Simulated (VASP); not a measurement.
Wanted: the native input for a VASP 6.6.1 run.

| Property | Result |
| --- | --- |
| Task | single point |
| Functional | PBE |
| Potentials or basis | VASP PAW PBE potentials, release 64 (In_d, P) |
| Cutoff | 520 eV |
| k mesh | 8 × 8 × 6 |
| Occupations | gaussian, width 0.02 eV |
| Spin | no spin polarisation |
| Dipole correction | no |
| Further INCAR settings | ALGO = Normal; EDIFF = 1e-06; NBANDS = 26 |

The structure of InP lies in POSCAR:

```
InP
1.0
    2.9798940186      2.9798940186      0.0000000000
   -2.9798940186      2.9798940186      0.0000000000
    0.3371365228      0.3371365228      5.9597880372
In P
2 2
Direct
   -0.0089704958      0.0000000000      0.0007365215
    0.4910295042      0.5000000000      0.5007365215
    0.5089704958      0.0000000000      0.7492634785
    0.0089704958      0.5000000000      0.2492634785
```

This cell differs from its parent crystal: shear of c along a, cell held: +8.0 %, then relaxed in part.

These files were run (other wordings do the same):

INCAR

```
ALGO = Normal ; EDIFF = 1E-6
ENCUT = 520 ; GGA = PE
ISIF = 2 ; ISMEAR = 0
LASPH = True ; LCHARG = False
LREAL = False ; LWAVE = False
NBANDS = 26 ; NELM = 100
PREC = Accurate ; SIGMA = 0.02
```

KPOINTS

```
k-points
0
Gamma
  8 8 6
```

Potentials or basis: VASP PAW PBE potentials, release 64 (In_d, P).

The run is started by

```bash
$ cat potpaw_PBE.64/In_d/POTCAR potpaw_PBE.64/P/POTCAR > POTCAR
$ mpirun -np 1 vasp_std > vasp.out
```

It gave:

The pressure is -0.1 GPa. The band gap on the k mesh is 0.22 eV.

Caveat: the cell differs from its parent crystal (shear of c along a, cell held: +8.0 %, then relaxed in part); semilocal functionals underestimate gaps, and a narrow one can read as zero; spin-orbit coupling is left out, which moves the levels of the heavy elements.

It took 5.7 min on 1 thread of Oxide Virtual Turin-like Processor, on a shared host, peak memory 0.37 GiB.
